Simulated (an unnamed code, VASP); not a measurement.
## GdP: VASP beside the unnamed code

Wanted: the spread between two codes on one cell, functional and k mesh. The cell is taken from a series of runs on this material, whose earlier steps may have relaxed, scaled, displaced or heated it; both programs get it as it stands.

Method: plane waves, with VASP 6.6.1 beside it; single point at PBEsol and single point at r2SCAN, in the unnamed code.

## Step 1: Set-up

Symmetry: Fm-3m, No. 225, cubic system. Conventional cell: a = 5.740 Å, b = 5.740 Å, c = 5.740 Å, α = 90.00°, β = 90.00°, γ = 90.00°. Gd has 6 P at 2.87 Å nearest. P has 6 Gd at 2.87 Å nearest. Farther neighbours are not listed.

As a file:

```cif
data_structure
_symmetry_space_group_name_H-M 'P 1'
_symmetry_Int_Tables_number 1
_cell_length_a 4.0587
_cell_length_b 4.0587
_cell_length_c 4.0587
_cell_angle_alpha 60.000
_cell_angle_beta 60.000
_cell_angle_gamma 60.000
_cell_volume 47.28
loop_
_atom_site_label
_atom_site_type_symbol
_atom_site_fract_x
_atom_site_fract_y
_atom_site_fract_z
_atom_site_occupancy
Gd1 Gd 0.00000 0.00000 0.00000 1
P2 P 0.50000 0.50000 0.50000 1
```

## Step 2: unnamed code: single point, PBEsol

The unnamed code runs on its default PAW (the set named soft_2) files.

With cell and atoms fixed, the geometry can't cause a difference; cores, projectors, grids and the points listed under the comparison can.

input.yaml

```yaml
crystal:
  lattice:
    - [0.0, 2.8699375197, 2.8699375197]
    - [2.8699375197, 0.0, 2.8699375197]
    - [2.8699375197, 2.8699375197, 0.0]
  atoms:
    - { symbol: Gd, position: [0.0, 0.0, 0.0], spin: 7.0 }
    - { symbol: P, position: [0.5, 0.5, 0.5] }
kpoints:
  mp_grid: { grid: [6, 6, 6] }
hamiltonian:
  xc: pbesol
scf:
  occupations: { method: gaussian, width: 0.1 }
  lower_state_search: "off"
output:
  forces: true
  stress: true
  eigenvalues: true
  populations: true
magnetization:
  spin_polarized: true
```

Command:

```
$ dft run input.yaml --threads 4 --pin off --max-ram 14336MiB --backend cpu --events-out ev --progress --plain --runs-dir out
```

Numbers of over 12 decimals in the logs are rounded to 6 here.

Log:

```text
Gd: projections on atomic orbitals take those of the free atom [Kr 4d10] 4f7 5s2 5p6 5d1 6s2, of charge +0.00 (hamiltonian.pseudopotentials.projection_atoms); the dataset's partial waves leave at most 2.5e-4 of an orbital's norm unspanned inside its sphere
Engine: dft, x86_64-unknown-linux-gnu
Pseudopotentials: kind: paw
Pseudopotential: Gd, paw, valence charge 18, recommended cutoff 420 eV (normal), Gd.paw
Pseudopotential: P, paw, valence charge 5, recommended cutoff 420 eV (normal), P.paw
Functional definition: PBEsol
  exchange = pbesol_x
  correlation = pbesol_c
Crystal: 2 atoms, lattice volume = 47.277 Å³
Basis set: ecut = 420 eV, 941 PW (Γ), exchange–correlation on 60×60×60 points (8 copies of the dense FFT grid, shifted against one another)
Bands: 19, of which v1, the nominal top of the filled ones, is band 12 counted from 1 (11 counted from 0)
Symmetry: 48 space group operations
Space group: Fm-3m (ITA 225), of the structure as read, at distance tolerance 3.6e-5 Å
Magnetic group: BNS 225.116 (UNI 1618), of the structure as read, at distance tolerance 3.6e-5 Å
k-points: 16 of 216
Non-local potential: Gd, projectors of the file, l = 0: 3, l = 1: 2, l = 2: 2, l = 3: 3
Non-local potential: P, projectors of the file, l = 0: 2, l = 1: 2, l = 2: 2
PAW form: soft (Blöchl's): semilocal exchange-correlation on the pseudo side does not see the compensation charge
PAW frozen core: Gd, regenerated for the run's functional, and the local potential with it (the file was generated under x = pbe(κ = 0.804, μ = 0.219515), c = pbe(β = 0.066725))
PAW frozen core: P, regenerated for the run's functional, and the local potential with it (the file was generated under x = pbe(κ = 0.804, μ = 0.219515), c = pbe(β = 0.066725))
PAW one-centre angular grid: Gd, 590 points (default); XC on 64 Gauss nodes
PAW one-centre angular grid: P, 110 points (default); XC on 64 Gauss nodes
Initial density: superposition of atomic densities (chi_scale 0.1, normalization cell, long waves kept (reshape's long-wave potential 0.00 eV rms))
Starting moments: Σ|m| = 7 μB on 1 of 2 sites
Initial wavefunctions: pseudopotential atomic-orbital guess
Functional: x = pbesol(κ = 0.804, μ = 0.123457), c = pbesol(β = 0.046)
SCF iter   1: F=—  HF=-9968.400755 eV  |F-HF|=—  |Δ(HF+E_count)|=         —  Δρ=2.37e-1 (↑1.97e-1 ↓2.37e-1)  dr2=8.03e-1  dr2_m=2.03e1  M=7.017 μB ∫|m|=7.288 μB  β_m=1.00  ethr=3.10e-3  ⟨swp⟩=5.8  Hψ=2886  notcnv=0
preconditioner: auto → Kerker (q_TF=auto, 2.420 Å⁻¹)  [metal: Δε(μ)=0.045 eV  Ē_g=10.637 eV  σ=0.100 eV  W_gap=0.25  n_scr=14 (ndim 8)  ℏωp=24.7 eV  f_vac=0.000  D(μ)=0.38/eV (n_scr^D=0)]
spin=Collinear: Kerker preconditioning applied to the charge; magnetization (m = ρ↑ − ρ↓) channel mixes plain (no charge-response kernel on spin).
SCF iter   2: F=—  HF=-9965.154157 eV  |F-HF|=—  |Δ(HF+E_count)|=    3.25e0  Δρ=2.32e-2 (↑1.34e-2 ↓2.32e-2)  dr2=1.72e-1  dr2_m=1.00e-1  M=6.999 μB ∫|m|=7.145 μB  β_m=0.30  ethr=3.10e-3  ⟨swp⟩=2.2  Hψ=1429  notcnv=0  defer=55
preconditioner: auto → none  [insulator: Δε(μ)=0.138 eV  Ē_g=10.703 eV  σ=0.100 eV  W_gap=0.52  n_scr=14 (ndim 8)  ℏωp=24.7 eV  f_vac=0.000  D(μ)=0.41/eV (n_scr^D=0)  ε∞_Penn≈6.3]
SCF iter   3: F=—  HF=-9968.444057 eV  |F-HF|=—  |Δ(HF+E_count)|=    3.29e0  Δρ=1.78e-2 (↑7.80e-3 ↓1.78e-2)  dr2=1.06e-1  dr2_m=5.38e-2  M=6.995 μB ∫|m|=7.170 μB  β_m=1.00  ethr=7.49e-4  ⟨swp⟩=2.4  Hψ=1080  notcnv=0  defer=55
SCF iter   4: F=—  HF=-9969.707429 eV  |F-HF|=—  |Δ(HF+E_count)|=    1.26e0  Δρ=2.27e-3 (↑1.88e-3 ↓2.27e-3)  dr2=1.08e-2  dr2_m=7.76e-5  M=6.984 μB ∫|m|=7.142 μB  β_m=0.30  ethr=4.59e-4  ⟨swp⟩=2.2  Hψ=1039  notcnv=0  defer=55
SCF iter   5: F=—  HF=-9970.500132 eV  |F-HF|=—  |Δ(HF+E_count)|=   7.93e-1  Δρ=1.15e-3 (↑7.68e-4 ↓1.15e-3)  dr2=9.08e-4  dr2_m=1.81e-4  M=6.985 μB ∫|m|=7.137 μB  β_m=0.30  ethr=4.71e-5  ⟨swp⟩=2.0  Hψ=1123  notcnv=0  defer=55
SCF iter   6: F=—  HF=-9970.887625 eV  |F-HF|=—  |Δ(HF+E_count)|=   3.87e-1  Δρ=1.21e-3 (↑7.98e-4 ↓1.21e-3)  dr2=4.56e-4  dr2_m=2.56e-4  M=6.984 μB ∫|m|=7.138 μB  β_m=1.00  ethr=3.95e-6  ⟨swp⟩=2.1  Hψ=1048  notcnv=0  defer=55
SCF iter   7: F=—  HF=-9971.080753 eV  |F-HF|=—  |Δ(HF+E_count)|=   1.93e-1  Δρ=3.20e-4 (↑3.20e-4 ↓3.14e-4)  dr2=3.26e-5  dr2_m=3.89e-5  M=6.982 μB ∫|m|=7.138 μB  β_m=1.00  ethr=1.98e-6  ⟨swp⟩=2.2  Hψ=1059  notcnv=0  defer=55
SCF iter   8: F=—  HF=-9971.173884 eV  |F-HF|=—  |Δ(HF+E_count)|=   9.31e-2  Δρ=2.20e-4 (↑1.61e-4 ↓2.20e-4)  dr2=1.40e-5  dr2_m=1.06e-5  M=6.983 μB ∫|m|=7.139 μB  β_m=1.00  ethr=1.42e-7  ⟨swp⟩=3.4  Hψ=1406  notcnv=0  defer=55
SCF iter   9: F=—  HF=-9971.220376 eV  |F-HF|=—  |Δ(HF+E_count)|=   4.65e-2  Δρ=1.56e-4 (↑8.22e-5 ↓1.56e-4)  dr2=5.47e-6  dr2_m=5.21e-6  M=6.983 μB ∫|m|=7.141 μB  β_m=1.00  ethr=6.08e-8  ⟨swp⟩=3.0  Hψ=1172  notcnv=0  defer=55
SCF iter  10: F=—  HF=-9971.243632 eV  |F-HF|=—  |Δ(HF+E_count)|=   2.33e-2  Δρ=1.35e-4 (↑5.57e-5 ↓1.35e-4)  dr2=1.28e-5  dr2_m=2.63e-6  M=6.983 μB ∫|m|=7.142 μB  β_m=0.30  ethr=2.38e-8  ⟨swp⟩=3.2  Hψ=1294  notcnv=0  defer=55
Mixer restart at iter 10: flushing history
spin-set hold released at iteration 10 (site moments contracting): the magnetisation degrees of freedom join the quasi-Newton model from the next iteration; the mixer history was flushed
SCF iter  11: F=—  HF=-9971.255221 eV  |F-HF|=—  |Δ(HF+E_count)|=   1.16e-2  Δρ=1.50e-4 (↑1.13e-4 ↓1.50e-4)  dr2=1.27e-5  dr2_m=5.20e-6  M=6.983 μB ∫|m|=7.143 μB  β_m=0.65  ethr=2.38e-8  ⟨swp⟩=2.6  Hψ=1123  notcnv=0  defer=55
SCF iter  12: F=—  HF=-9971.266904 eV  |F-HF|=—  |Δ(HF+E_count)|=   1.17e-2  Δρ=1.10e-4 (↑7.85e-5 ↓1.10e-4)  dr2=3.41e-6  dr2_m=3.25e-6  M=6.983 μB ∫|m|=7.145 μB  β_m=0.78  ethr=2.38e-8  ⟨swp⟩=3.1  Hψ=1434  notcnv=0  defer=55
SCF iter  13: F=—  HF=-9971.266914 eV  |F-HF|=—  |Δ(HF+E_count)|=   9.85e-6  Δρ=1.29e-4 (↑1.22e-4 ↓1.29e-4)  dr2=3.36e-5  dr2_m=3.32e-7  M=6.983 μB ∫|m|=7.146 μB  β_m=0.78  ethr=1.48e-8  ⟨swp⟩=2.3  Hψ=973  notcnv=0  defer=55
SCF iter  14: F=—  HF=-9971.266906 eV  |F-HF|=—  |Δ(HF+E_count)|=   7.95e-6  Δρ=7.02e-5 (↑3.83e-5 ↓7.02e-5)  dr2=7.92e-6  dr2_m=2.05e-7  M=6.982 μB ∫|m|=7.145 μB  β_m=0.67  ethr=1.48e-8  ⟨swp⟩=2.3  Hψ=939  notcnv=0  defer=55
SCF iter  15: F=—  HF=-9971.266904 eV  |F-HF|=—  |Δ(HF+E_count)|=   2.29e-6  Δρ=2.14e-5 (↑1.13e-5 ↓2.14e-5)  dr2=5.49e-7  dr2_m=1.67e-8  M=6.983 μB ∫|m|=7.145 μB  β_m=0.58  ethr=1.48e-8  ⟨swp⟩=2.0  Hψ=821  notcnv=0  defer=55
iter 16 met the thresholds in force, and the SCF goes on: an eigenvalue changes by 0.76 meV, over its tolerance of 0.50 meV (output.eigenvalues, Limitations)
SCF iter  16: F=-9971.266904 eV  HF=-9971.266904 eV  |F-HF|=1.37e-8  |Δ(HF+E_count)|=   2.23e-7  Δρ=3.59e-6 (↑2.16e-6 ↓3.59e-6)  dr2=9.96e-9  dr2_m=2.05e-9  M=6.983 μB ∫|m|=7.145 μB  β_m=0.70  ethr=4.35e-10  ⟨swp⟩=8.0  Hψ=3412  notcnv=0
SCF iter  17: F=-9971.266904 eV  HF=-9971.266904 eV  |F-HF|=1.13e-10  |Δ(HF+E_count)|=   1.24e-9  Δρ=5.58e-7 (↑5.58e-7 ↓5.41e-7)  dr2=6.41e-11  dr2_m=1.21e-10  M=6.983 μB ∫|m|=7.145 μB  ethr=4.33e-11  ⟨swp⟩=1.8  Hψ=1607  notcnv=0
SCF 1 converged in 17 iterations: F = -9971.266904 eV  dr2 = 6.41e-11
  greatest PAW one-centre occupation: 0.998 electrons in one spin orbital (limit 2), on the Gd atom at site 0 (counted from 0), in its partial waves of l = 0
SCF converged after 17 iterations
an eigenvalue changed by more than its tolerance at an iteration that met the thresholds in force, so the SCF went on 1 time: the last check found none over its tolerance
Magnetization: 6.9825 μB (14.9913 up, 8.0087 down)
Absolute magnetization: 7.1455 μB (∫|ρ↑−ρ↓|, with the PAW one-centre terms)
Spin contamination: 0.0428 ħ² per cell (⟨S²⟩ above its minimum at these occupations)
Per-site moments (μB) at R_I (Å): [(6.933548, 1.183849), (-0.078643, 1.183849)]
Free energy (F): -9971.266904 eV
Harris-Foulkes:  -9971.266904 eV  (|F-HF|=1.13e-10)
Internal energy: -9971.264723 eV  (E = F + TS)
E sigma→0 (E₀):  -9971.265813 eV
Entropy (-TS):   -0.002181 eV (-1.090 meV/atom)
Fermi energy:    10.670764 eV
--- Per-component energies (eV) ---
  E_band       = -19.110971
  E_kinetic    = 473.520237
  E_local      = -2256.203807  (includes V_loc(G=0)·N_el)
  E_nonlocal   = 325.566381
  E_hartree    = 932.663867
  E_xc         = -293.481159
  E_vxc        = -314.156762  (∫ρ·V_xc dr)
  E_paw        = -6900.884483  (= ΣΔE_a)
  E_vpaw       = -113.164331  (= ΣTr[D̂ρ^β])
  E_aug_tail   = 0.000003  (compensation charges beyond the density's cutoff)
  E_ewald      = -2253.153029
  E_core_change = 0.707267  (= ΣΔE_core)
  E_smearing   = -0.002181  (= −TS)
  E_closure    = -0.000000  (closes the sum)
  Σ components = -9971.266904   (vs F -9971.266904, Δ=0.00e0)
--- Forces (eV/Å), atoms counted from 1 ---
  atom   1  Gd    -0.00000000     0.00000000     0.00000000
  atom   2  P      0.00000000    -0.00000000    -0.00000000
  max |Σ_I F_I| component: 2.83e-30 eV/Å
--- Stress (GPa, compression-positive) ---
       -3.598178       0.000000      -0.000000
        0.000000      -3.598178       0.000000
       -0.000000       0.000000      -3.598178
  P = ⅓ Tr σ = -3.5982 GPa (-35.982 kbar)
--- Band table (eV; the first three rows and the last of 32) ---
  k-point 0 ↑: bands = [... 8 lower, 6.7840, 6.8681, 6.8681, 6.8681, 11.5412, 11.5412, 11.5412, 12.1190, ... 3 higher]
  k-point 1 ↑: bands = [... 8 lower, 6.7927, 6.8526, 6.8526, 6.8687, 9.6916, 10.2728, 10.2728, 12.6612, ... 3 higher]
  k-point 2 ↑: bands = [... 8 lower, 6.8111, 6.8297, 6.8297, 6.8700, 7.7194, 9.1621, 9.1621, 13.5081, ... 3 higher]
  k-point 15 ↓: bands = [... 8 lower, 11.6518, 11.9141, 11.9715, 11.9893, 12.0085, 12.0318, 12.1629, 13.2438, ... 3 higher]
--- Löwdin populations: 2 sites ---
  site symbol       q [e]    m [muB]
     0     Gd     17.6088     7.0929
     1      P      5.3513    -0.1136
  spilling = 0.001737 (of n_electrons = 23.000000)
```

It took 0.79 s on 4 threads of Intel Xeon 6975P-C (Granite Rapids), shared host; peak memory 0.39 GiB.

The run ends at a pressure of -3.60 GPa.

## Step 3: VASP: single point, PBEsol

The same cell, functional, mesh and smearing now go to VASP, with its own data sets and cutoff.

Lines of VASP's logs that name or quote its potential files are left out.

INCAR

```
SYSTEM = GdP
PREC = Accurate
ENCUT = 450
EDIFF = 1E-06
NELM = 150
ISMEAR = 0
SIGMA = 0.1
LREAL = .FALSE.
ALGO = Normal
GGA = PS
NBANDS = 22
ISPIN = 2
MAGMOM = 6.93 -0.08
LASPH = .TRUE.
LMAXMIX = 6
AMIX = 0.2
BMIX = 1E-04
AMIX_MAG = 0.8
BMIX_MAG = 1E-04
LORBIT = 11
LWAVE = .FALSE.
LCHARG = .FALSE.
KPAR = 2
ISIF = 2
```

POSCAR

```
GdP
1.0
    0.0000000000      2.8699375197      2.8699375197
    2.8699375197      0.0000000000      2.8699375197
    2.8699375197      2.8699375197      0.0000000000
Gd P
1 1
Direct
    0.0000000000      0.0000000000      0.0000000000
    0.5000000000      0.5000000000      0.5000000000
```

KPOINTS

```
Automatic mesh
0
Gamma
6 6 6
0 0 0
```

Potentials, in the order of the species: Gd and P (PBE family, release 64).

Command:

```
$ mpirun -np 2 vasp_std
```

Log:

```text
[banner, memory and clock lines left out]
running    2 mpi-ranks, on    1 nodes
 distrk:  each k-point on    1 cores,    2 groups
 distr:  one band on    1 cores,    1 groups

 POSCAR found type information on POSCAR GdP
 POSCAR found :  2 types and       2 ions
|                                                                             |
|               ----> ADVICE to this user running VASP <----                  |
|                                                                             |
|     You enforced a specific xc type in the INCAR file but a different       |
|     [... a line on the potential file left out ...]
|     I HOPE YOU KNOW WHAT YOU ARE DOING!                                     |
|                                                                             |

 LDA part: xc-table for (Slater+PW92), standard interpolation
 POSCAR, INCAR and KPOINTS ok, starting setup
 FFT: planning ... GRIDC
 FFT: planning ... GRID_SOFT
 FFT: planning ... GRID
 WAVECAR not read
 entering main loop
       N       E                     dE             d eps       ncg     rms          rms(c)
DAV:   1     0.115745759529E+03    0.11575E+03   -0.74167E+03  1996   0.439E+03
DAV:   2    -0.165218834936E+01   -0.11740E+03   -0.10445E+03  1964   0.371E+02
DAV:   3    -0.175398675248E+02   -0.15888E+02   -0.15599E+02  2090   0.973E+01
DAV:   4    -0.194339655398E+02   -0.18941E+01   -0.18816E+01  2668   0.239E+01
DAV:   5    -0.195207004704E+02   -0.86735E-01   -0.86641E-01  2202   0.607E+00    0.407E+01
DAV:   6    -0.207380580066E+02   -0.12174E+01   -0.82085E+00  2032   0.821E+01    0.393E+01
DAV:   7    -0.209932771944E+02   -0.25522E+00   -0.67959E-01  2280   0.112E+01    0.379E+01
DAV:   8    -0.210077789214E+02   -0.14502E-01   -0.80628E-02  2550   0.427E+00    0.282E+01
DAV:   9    -0.210417652644E+02   -0.33986E-01   -0.53202E-02  2162   0.363E+00    0.153E+01
DAV:  10    -0.210394527820E+02    0.23125E-02   -0.25350E-02  2252   0.425E+00    0.399E+00
DAV:  11    -0.210399806220E+02   -0.52784E-03   -0.80527E-03  2472   0.117E+00    0.243E+00
DAV:  12    -0.210397669617E+02    0.21366E-03   -0.25346E-03  2170   0.112E+00    0.210E+00
DAV:  13    -0.210396213680E+02    0.14559E-03   -0.11018E-03  2314   0.800E-01    0.298E-01
DAV:  14    -0.210395982588E+02    0.23109E-04   -0.13422E-04  2604   0.145E-01    0.156E-01
DAV:  15    -0.210395995245E+02   -0.12657E-05   -0.41545E-05  2224   0.298E-02    0.977E-02
DAV:  16    -0.210396001454E+02   -0.62091E-06   -0.56130E-06  2006   0.215E-02
   1 F= -.21039600E+02 E0= -.21038487E+02  d E =-.222704E-02  mag=     6.9829
```

From OUTCAR (step 3):

```text
ion  position               nearest neighbor table
   1  0.000  0.000  0.000-   2 2.87   2 2.87   2 2.87   2 2.87   2 2.87   2 2.87
   2  0.500  0.500  0.500-   1 2.87   1 2.87   1 2.87   1 2.87   1 2.87   1 2.87

  LATTYP: Found a face centered cubic cell.
 ALAT       =     5.7398750394

 Subroutine GETGRP returns: Found 48 space group operations
 (whereof 48 operations were pure point group operations)

The static configuration has the point symmetry O_h .

 Found     16 irreducible k-points:

   k-points           NKPTS =     16   k-points in BZ     NKDIM =     16   number of bands    NBANDS=     22

   dimension x,y,z NGX =    28 NGY =   28 NGZ =   28
   dimension x,y,z NGXF=    56 NGYF=   56 NGZF=   56

   ENCUT  =  450.0 eV  33.07 Ry    5.75 a.u.   7.02  7.02  7.02*2*pi/ulx,y,z

   NELECT =      23.0000    total number of electrons

 k-points in reciprocal lattice and weights: Automatic mesh
   0.00000000  0.00000000  0.00000000       0.005
   0.16666667  0.00000000  0.00000000       0.037
   0.33333333  0.00000000  0.00000000       0.037
   0.50000000  0.00000000  0.00000000       0.019
   0.16666667  0.16666667  0.00000000       0.028
   0.33333333  0.16666667  0.00000000       0.111
   0.50000000  0.16666667  0.00000000       0.111
  -0.33333333  0.16666667  0.00000000       0.111
  -0.16666667  0.16666667  0.00000000       0.056
[...]
-0.33333333  0.33333333  0.16666667       0.111
  -0.33333333  0.50000000  0.16666667       0.056

 average (electrostatic) potential at core
       1 -41.0177       2 -83.2364

 E-fermi :   3.7655

 spin component 1
 k-point     1 :       0.0000    0.0000    0.0000
  band No.  band energies     occupation
    ...
      8      -0.2459      1.00000
      9      -0.1939      1.00000
     10      -0.1109      1.00000
     11      -0.1109      1.00000
     12      -0.1109      1.00000
     13       4.6328      0.00000
     14       4.6328      0.00000
     15       4.6328      0.00000
     16       5.2233      0.00000
     17       5.2233      0.00000
    ...

 k-point     2 :       0.1667    0.0000    0.0000
  band No.  band energies     occupation
    ...
     11      -0.1264      1.00000
     12      -0.1103      1.00000
     13       2.7809      1.00000
     14       3.3689      1.00000
     15       3.3689      1.00000
     16       5.7653      0.00000
     17       5.7653      0.00000
     18       5.8541      0.00000
     19       7.7244      0.00000
     20       7.7244      0.00000
    ...

 k-point     3 :       0.3333    0.0000    0.0000
  band No.  band energies     occupation
    ...
     11      -0.1487      1.00000
     12      -0.1091      1.00000
     13       0.7972      1.00000
     14       2.2606      1.00000
     15       2.2606      1.00000
     16       6.6028      0.00000
     17       6.9896      0.00000
     18       6.9896      0.00000
     19      10.2618      0.00000
     20      10.2641      0.00000
    ...

 k-point     4 :       0.5000    0.0000    0.0000
  band No.  band energies     occupation
    ...
     11      -0.1224      1.00000
     12      -0.1085      1.00000
     13      -0.0827      1.00000
     14       1.8592      1.00000
     15       1.8592      1.00000
     16       8.0067      0.00000
     17       8.0067      0.00000
     18       8.0594      0.00000
     19       8.3084      0.00000
     20      11.5098      0.00000
    ...

 k-point     5 :       0.1667    0.1667    0.0000
  band No.  band energies     occupation
    ...
      9      -0.1823      1.00000
     10      -0.1248      1.00000
     11      -0.1244      1.00000
     12      -0.1244      1.00000
     13       2.1714      1.00000
     14       3.7881      0.37495
     15       3.7881      0.37495
     16       4.5858      0.00000
     17       6.2750      0.00000
     18       6.9121      0.00000
    ...

 k-point     6 :       0.3333    0.1667    0.0000
  band No.  band energies     occupation
    ...
     11      -0.1391      1.00000
     12      -0.1223      1.00000
     13       1.1256      1.00000
     14       2.5653      1.00000
     15       2.9730      1.00000
     16       5.0890      0.00000
     17       7.1929      0.00000
     18       7.6189      0.00000
     19       8.5095      0.00000
     20       9.2359      0.00000
    ...

  Total       -1.1039932     -1.1039932     -1.1039932      0.0000000      0.0000000     -0.0000000
  in kB      -37.4136138    -37.4136138    -37.4136138      0.0000000      0.0000000     -0.0000000
  external PRESSURE =     -37.4136138 kB  Pullay stress =       0.0000000 kB

  energy-cutoff  :      450.00
  volume of cell :       47.28
      direct lattice vectors                 reciprocal lattice vectors
     0.000000000  2.869937520  2.869937520    -0.174219821  0.174219821  0.174219821
     2.869937520  0.000000000  2.869937520     0.174219821 -0.174219821  0.174219821
     2.869937520  2.869937520  0.000000000     0.174219821  0.174219821 -0.174219821

 POSITION                                       TOTAL-FORCE (eV/Angst)
 -----------------------------------------------------------------------------------
      0.00000      0.00000      0.00000        -0.000000      0.000000     -0.000000
      2.86994      2.86994      2.86994         0.000000     -0.000000      0.000000
 -----------------------------------------------------------------------------------
    total drift:                               -0.000000     -0.000000      0.000000

  FREE ENERGIE OF THE ION-ELECTRON SYSTEM (eV)
  ---------------------------------------------------
  free  energy   TOTEN  =       -21.0396001454 eV

  energy  without entropy=      -21.0373731071  energy(sigma->0) =      -21.03848663

 total charge
# of ion       s       p       d       f       tot
--------------------------------------------------
    1        2.025   5.606   0.520   6.997  15.148
    2        1.027   1.517   0.000   0.000   2.544
--------------------------------------------------
tot          3.052   7.123   0.520   6.997  17.692

 magnetization (x)
# of ion       s       p       d       f       tot
--------------------------------------------------
    1       -0.005  -0.075   0.077   6.804   6.801
    2       -0.008  -0.054   0.000   0.000  -0.063
--------------------------------------------------
tot         -0.013  -0.129   0.077   6.804   6.738

[... 6 further parts left out ...]
```

The cell holds one magnetic atom, so no antiferromagnetic order fits into it. Without U or exact exchange, f electrons of an open shell come out too delocalised. The PAW data sets were made with PBE, which is usual practice but a small mismatch for other functionals.

[end of part 1 of 2]

[Lines on the potential files, build, host, timing and source positions are cut from VASP's logs without a mark.]

[Logs are printed without paths, hosts, clocks, repeated set-up lines and the standing remarks that a program may print on its own settings, such as how far it seeks lower states.]

[Hosts, paths, dates, database ids (printed as entryN), source tags and the programs' standing remarks are cut or masked in the printed files.]
